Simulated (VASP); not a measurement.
## SrMg: single point with r2SCAN

SrMg:

```
Sr Mg
1.0
     3.91471    0.24467    0.24467
     0.24467    3.91471    0.24467
     0.24467    0.24467    3.91471
Sr Mg
1 1
Direct
  0.50000 0.50000 0.50000
  0.00000 0.00000 0.00000
```

This cell differs from its parent crystal: ratio of the length along [111] to the lengths across it x 1.2, volume and fractional coordinates fixed.

```
Program             : VASP 6.6.1
Task                : single point
Functional          : r2SCAN
Potentials or basis : VASP PAW PBE potentials, release 64 (Sr_sv, Mg)
Cutoff              : 520 eV
k mesh              : 14 × 14 × 14
Occupations         : gaussian, width 0.15 eV
Spin                : no spin polarisation
```

- Pressure: 7.4 GPa
- Band gap on the k mesh: zero (bands 6 and 7 overlap by 1.60 eV)

Stress tensor (GPa, compression positive):
```
 7.43 -3.17 -3.17
-3.17  7.43 -3.17
-3.17 -3.17  7.43
```

Levels at points of the mesh, in eV from the Fermi level:
```tsv
k point	band 2	band 3	band 4	band 5	band 6	band 7	band 8	band 9	band 10	band 11
(0.00, 0.00, 0.00)	-18.35	-18.35	-18.28	-5.53	0.91	0.91	4.74	4.74	4.84	4.88
(0.50, 0.00, 0.00)	-18.61	-18.32	-18.28	-2.77	-2.52	1.44	2.93	3.06	5.36	5.57
(0.50, 0.50, 0.00)	-18.58	-18.55	-18.28	-2.54	-0.33	0.55	0.69	3.48	3.73	6.47
(0.50, 0.50, 0.50)	-18.55	-18.51	-18.51	-1.39	-0.60	-0.60	0.94	3.50	4.91	4.91
```

Wall time 3.9 min on 1 thread of Intel(R) Xeon(R) 6975P-C (Granite Rapids), with other jobs on the host, peak memory 0.37 GiB.

Caveat: the cell stands under pressure; the PAW data sets were made with another functional, which shifts forces and pressure a little.
